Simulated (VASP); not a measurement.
## AlN: quasiparticle gap under strain

Wanted: the deformation potential of the gap of AlN, from G0W0. The cell is of the wurtzite type, one of the forms listed for this formula. The start is a cell from a database of measured crystal structures.

Calculated with VASP 6.6.1; PBE; plane waves and PAW (Al, N), in the first sound run; inputs show where later runs differ.

The database entry behind the starting cell differs from later determinations by our own check (inner coordinate u about 0.002 short), so it need not match the best structure at ambient conditions.

**1. The starting structure**

The structure is hexagonal, space group P6_3mc (No. 186). Conventional cell: a = 3.113 Å, b = 3.113 Å, c = 4.981 Å, α = 90.00°, β = 90.00°, γ = 120.00°. Nearest to Al lie 4 N at 1.89 Å. Nearest to N lie 4 Al at 1.89 Å. Farther neighbours and most contacts between anions are not listed.

As a file:

```xyz
4
Lattice="3.1130 0.0000 0.0000 -1.5565 2.6959 0.0000 0.0000 0.0000 4.9810" Properties=species:S:1:pos:R:3 pbc="T T T"
Al    1.5565    0.8986    2.4905
Al    0.0000    1.7973    0.0000
N     1.5565    0.8986    4.3833
N     0.0000    1.7973    1.8928
```

**2. Relaxation**

The atoms are relaxed first inside the given cell, which is kept (ISIF = 2), since band edges depend on the positions.

INCAR reads:

```
SYSTEM = AlN
PREC = Accurate
ENCUT = 520
EDIFF = 1E-06
NELM = 100
ISMEAR = 0
SIGMA = 0.05
LREAL = .FALSE.
ALGO = Normal
GGA = PE
NBANDS = 14
LWAVE = .FALSE.
LCHARG = .FALSE.
KPAR = 8
IBRION = 2
NSW = 60
ISIF = 2
EDIFFG = -0.01
```

POSCAR reads:

```
AlN
1.0
    3.1130000000      0.0000000000      0.0000000000
   -1.5565000000      2.6959370820      0.0000000000
    0.0000000000      0.0000000000      4.9810000000
Al N
2 2
Direct
    0.6666666667      0.3333333333      0.5000000000
    0.3333333333      0.6666666667      0.0000000000
    0.6666666667      0.3333333333      0.8800000000
    0.3333333333      0.6666666667      0.3800000000
```

KPOINTS reads:

```
Automatic mesh
0
Gamma
8 8 4
0 0 0
```

PAW data sets: Al and N (PBE family, release 64).

On the command line:

```sh
> mpirun -np 8 vasp_std
```

Output:

```text
[banner, memory and clock lines left out]
running    8 mpi-ranks, on    1 nodes
 distrk:  each k-point on    1 cores,    8 groups
 distr:  one band on    1 cores,    1 groups

 POSCAR found type information on POSCAR AlN
 POSCAR found :  2 types and       4 ions
|                                                                             |
|           W    W    AA    RRRRR   N    N  II  N    N   GGGG   !!!           |
|           W    W   A  A   R    R  NN   N  II  NN   N  G    G  !!!           |
|           W    W  A    A  R    R  N N  N  II  N N  N  G       !!!           |
|           W WW W  AAAAAA  RRRRR   N  N N  II  N  N N  G  GGG   !            |
|           WW  WW  A    A  R   R   N   NN  II  N   NN  G    G                |
|           W    W  A    A  R    R  N    N  II  N    N   GGGG   !!!           |
|                                                                             |
|     For optimal performance we recommend to set                             |
|       NCORE = 2 up to number-of-cores-per-socket                            |
|     NCORE specifies how many cores store one orbital (NPAR=cpu/NCORE).      |
|     This setting can greatly improve the performance of VASP for DFT.       |
|     The default, NCORE=1 might be grossly inefficient on modern             |
|     multi-core architectures or massively parallel machines. Do your        |
|     Unfortunately you need to use the default for GW and RPA                |
|     calculations (for HF NCORE is supported but not extensively tested      |
|     yet).                                                                   |
|                                                                             |

 LDA part: xc-table for (Slater+PW92), standard interpolation
 POSCAR, INCAR and KPOINTS ok, starting setup
 FFT: planning ... GRIDC
 FFT: planning ... GRID_SOFT
 FFT: planning ... GRID
 WAVECAR not read
 entering main loop
       N       E                     dE             d eps       ncg     rms          rms(c)
DAV:   1     0.481208443986E+02    0.48121E+02   -0.75233E+03   840   0.102E+03
DAV:   2    -0.304271217725E+02   -0.78548E+02   -0.72045E+02  1154   0.208E+02
DAV:   3    -0.344892057184E+02   -0.40621E+01   -0.40470E+01  1134   0.489E+01
DAV:   4    -0.345178111525E+02   -0.28605E-01   -0.28602E-01   942   0.477E+00
DAV:   5    -0.345181726367E+02   -0.36148E-03   -0.36147E-03  1122   0.542E-01    0.122E+01
DAV:   6    -0.297535249010E+02    0.47646E+01   -0.13179E+01  1044   0.271E+01    0.423E+00
DAV:   7    -0.297830849745E+02   -0.29560E-01   -0.78331E-01   918   0.628E+00    0.294E+00
DAV:   8    -0.297767101117E+02    0.63749E-02   -0.77159E-02   978   0.265E+00    0.545E-01
DAV:   9    -0.297706483267E+02    0.60618E-02   -0.20172E-02  1116   0.104E+00    0.246E-01
DAV:  10    -0.297713483859E+02   -0.70006E-03   -0.32208E-03   942   0.373E-01    0.145E-01
DAV:  11    -0.297712268318E+02    0.12155E-03   -0.31927E-04  1026   0.137E-01    0.353E-02
DAV:  12    -0.297712294579E+02   -0.26262E-05   -0.14706E-05  1056   0.341E-02    0.945E-03
DAV:  13    -0.297712291789E+02    0.27901E-06   -0.75460E-06  1050   0.209E-02
   1 F= -.29771229E+02 E0= -.29771229E+02  d E =-.297712E+02
 curvature:   0.00 expect dE= 0.000E+00 dE for cont linesearch  0.000E+00
 trial: gam= 0.00000 g(F)=  0.320E-02 g(S)=  0.000E+00 ort = 0.000E+00 (trialstep = 0.100E+01)
 search vector abs. value=  0.320E-02
 bond charge predicted
       N       E                     dE             d eps       ncg     rms          rms(c)
DAV:   1    -0.297723643119E+02   -0.11349E-02   -0.33268E-01   846   0.461E+00    0.958E-02
DAV:   2    -0.297725511199E+02   -0.18681E-03   -0.42628E-03  1038   0.512E-01    0.589E-02
DAV:   3    -0.297724231434E+02    0.12798E-03   -0.16044E-04   984   0.133E-01    0.182E-02
DAV:   4    -0.297724241026E+02   -0.95920E-06   -0.90990E-05  1014   0.706E-02    0.106E-02
DAV:   5    -0.297724239357E+02    0.16693E-06   -0.35165E-06   918   0.153E-02
   2 F= -.29772424E+02 E0= -.29772424E+02  d E =-.119476E-02
 trial-energy change:   -0.001195  1 .order   -0.001212   -0.003204    0.000781
 step:   0.7999(harm=  0.8040)  dis= 0.00497  next Energy=   -29.772502 (dE=-0.127E-02)
 bond charge predicted
       N       E                     dE             d eps       ncg     rms          rms(c)
DAV:   1    -0.297725001565E+02   -0.76054E-04   -0.13292E-02   846   0.919E-01    0.194E-02
DAV:   2    -0.297725062021E+02   -0.60456E-05   -0.16547E-04  1044   0.101E-01    0.120E-02
DAV:   3    -0.297725008657E+02    0.53365E-05   -0.70541E-06   978   0.279E-02    0.344E-03
DAV:   4    -0.297725009744E+02   -0.10874E-06   -0.37515E-06   810   0.141E-02
   3 F= -.29772501E+02 E0= -.29772501E+02  d E =-.127180E-02
 curvature:  -0.40 expect dE=-0.435E-07 dE for cont linesearch -0.435E-07
 trial: gam=-0.00578 g(F)=  0.108E-06 g(S)=  0.000E+00 ort = 0.186E-04 (trialstep = 0.960E+00)
 search vector abs. value=  0.104E-09
 reached required accuracy - stopping structural energy minimisation
```

Wall time 4.2 s (8 MPI ranks of Intel Xeon 6975P-C (Granite Rapids), shared host); peak memory 1.3 GiB.

Lines that name or quote the potential files are left out of all logs, and their timing lines are given in words.

From OUTCAR (step 2):

```text
ion  position               nearest neighbor table
   1  0.667  0.333  0.500-   3 1.89   4 1.89   4 1.89   4 1.89   2 3.07   2 3.07   2 3.07   2 3.07
                             2 3.07   2 3.07
   2  0.333  0.667  0.000-   4 1.89   3 1.89   3 1.89   3 1.89   1 3.07   1 3.07   1 3.07   1 3.07
                             1 3.07   1 3.07
   3  0.667  0.333  0.880-   1 1.89   2 1.89   2 1.89   2 1.89
   4  0.333  0.667  0.380-   2 1.89   1 1.89   1 1.89   1 1.89

  LATTYP: Found a hexagonal cell.
 ALAT       =     3.1130000000
 C/A-ratio  =     1.6000642467

 Subroutine GETGRP returns: Found 12 space group operations
 (whereof  6 operations were pure point group operations)

The static configuration has the point symmetry C_3v.
 The point group associated with its full space group is C_6v.

 Found     30 irreducible k-points:

   k-points           NKPTS =     30   k-points in BZ     NKDIM =     30   number of bands    NBANDS=     14

   dimension x,y,z NGX =    24 NGY =   24 NGZ =   40
   dimension x,y,z NGXF=    48 NGYF=   48 NGZF=   80

   ENCUT  =  520.0 eV  38.22 Ry    6.18 a.u.   5.79  5.79  9.26*2*pi/ulx,y,z

   NELECT =      16.0000    total number of electrons

 k-points in reciprocal lattice and weights: Automatic mesh
   0.00000000  0.00000000  0.00000000       0.004
   0.12500000  0.00000000  0.00000000       0.023
   0.25000000  0.00000000  0.00000000       0.023
   0.37500000  0.00000000  0.00000000       0.023
   0.50000000  0.00000000  0.00000000       0.012
   0.12500000  0.12500000  0.00000000       0.023
   0.25000000  0.12500000  0.00000000       0.047
   0.37500000  0.12500000  0.00000000       0.047
   0.25000000  0.25000000  0.00000000       0.023
[...]
0.25000000  0.25000000  0.50000000       0.023
   0.37500000  0.25000000  0.50000000       0.023

 average (electrostatic) potential at core
       1 -71.6772       2 -71.6772       3 -59.9412       4 -59.9412

 E-fermi :   6.3646

 k-point     1 :       0.0000    0.0000    0.0000
  band No.  band energies     occupation
    ...
      4       5.2763      2.00000
      5       5.2763      2.00000
      6       5.9285      2.00000
      7       5.9285      2.00000
      8       6.1538      2.00000
      9      10.3473      0.00000
     10      12.7924      0.00000
     11      16.7602      0.00000
     12      17.2827      0.00000
     13      17.2827      0.00000
    ...

 k-point     2 :       0.1250    0.0000    0.0000
  band No.  band energies     occupation
    ...
      4       4.4093      2.00000
      5       5.0342      2.00000
      6       5.1071      2.00000
      7       5.8908      2.00000
      8       6.0617      2.00000
      9      11.1774      0.00000
     10      13.5252      0.00000
     11      15.9311      0.00000
     12      16.2156      0.00000
     13      17.8448      0.00000
    ...

 k-point     3 :       0.2500    0.0000    0.0000
  band No.  band energies     occupation
    ...
      4       2.6905      2.00000
      5       3.6825      2.00000
      6       4.5706      2.00000
      7       5.7132      2.00000
      8       5.7268      2.00000
      9      12.3308      0.00000
     10      13.7410      0.00000
     11      14.2390      0.00000
     12      16.1674      0.00000
     13      17.7314      0.00000
    ...

  Total        0.8668274      0.8668274      0.9346506      0.0000000     -0.0000000      0.0000000
  in kB       33.2229216     33.2229216     35.8223801      0.0000000     -0.0000000      0.0000000
  external PRESSURE =      34.0894078 kB  Pullay stress =       0.0000000 kB

  energy-cutoff  :      520.00
  volume of cell :       41.80
      direct lattice vectors                 reciprocal lattice vectors
     3.113000000  0.000000000  0.000000000     0.321233537  0.185464269  0.000000000
    -1.556500000  2.695937082  0.000000000     0.000000000  0.370928538  0.000000000
     0.000000000  0.000000000  4.981000000     0.000000000  0.000000000  0.200762899

 POSITION                                       TOTAL-FORCE (eV/Angst)
 -----------------------------------------------------------------------------------
      1.55650      0.89865      2.48553        -0.000000      0.000000     -0.000749
     -0.00000      1.79729      4.97603         0.000000      0.000000     -0.000749
      1.55650      0.89865      4.38825        -0.000000     -0.000000      0.000749
     -0.00000      1.79729      1.89775         0.000000      0.000000      0.000749
 -----------------------------------------------------------------------------------
    total drift:                               -0.000000      0.000000      0.002976

  FREE ENERGIE OF THE ION-ELECTRON SYSTEM (eV)
  ---------------------------------------------------
  free  energy   TOTEN  =       -29.7725009744 eV

  energy  without entropy=      -29.7725009744  energy(sigma->0) =      -29.77250097

 reached required accuracy - stopping structural energy minimisation

[... 3 further parts left out ...]
```

The run keeps the 12 symmetry operations of its start, so it cannot find a distortion of lower symmetry.

Step by step:

```
step  energy less that of the first step (eV)  largest force (eV/Å)
   1                                   0.0000                0.1289
   2                                  -0.0012                0.0314
   3                                  -0.0013                0.0007
```

This step gave:

```yaml
free_energy_toten: -29.77 eV
fermi_energy: 6.365 eV
pressure: 3.409 GPa
```

At PBE, with these data sets, the largest force is down to 7.5e-4 eV/Å.

(Continued in part 2 of 5.)

[Lines on the potential files, build, host, timing and source positions are cut from VASP's logs without a mark.]

[Logs are printed without paths, hosts, clocks, repeated set-up lines and the standing remarks that a program may print on its own settings, such as how far it seeks lower states.]

[Hosts, paths, dates, database ids (printed as entryN), source tags and the programs' standing remarks are cut or masked in the printed files.]

[Pressures printed for these runs are not shown converged in the cutoff: they can be off by several GPa and have the wrong sign.]

[In band tables of VASP the shares of atoms and orbitals are scaled to a sum of 1 inside the atoms' spheres.]
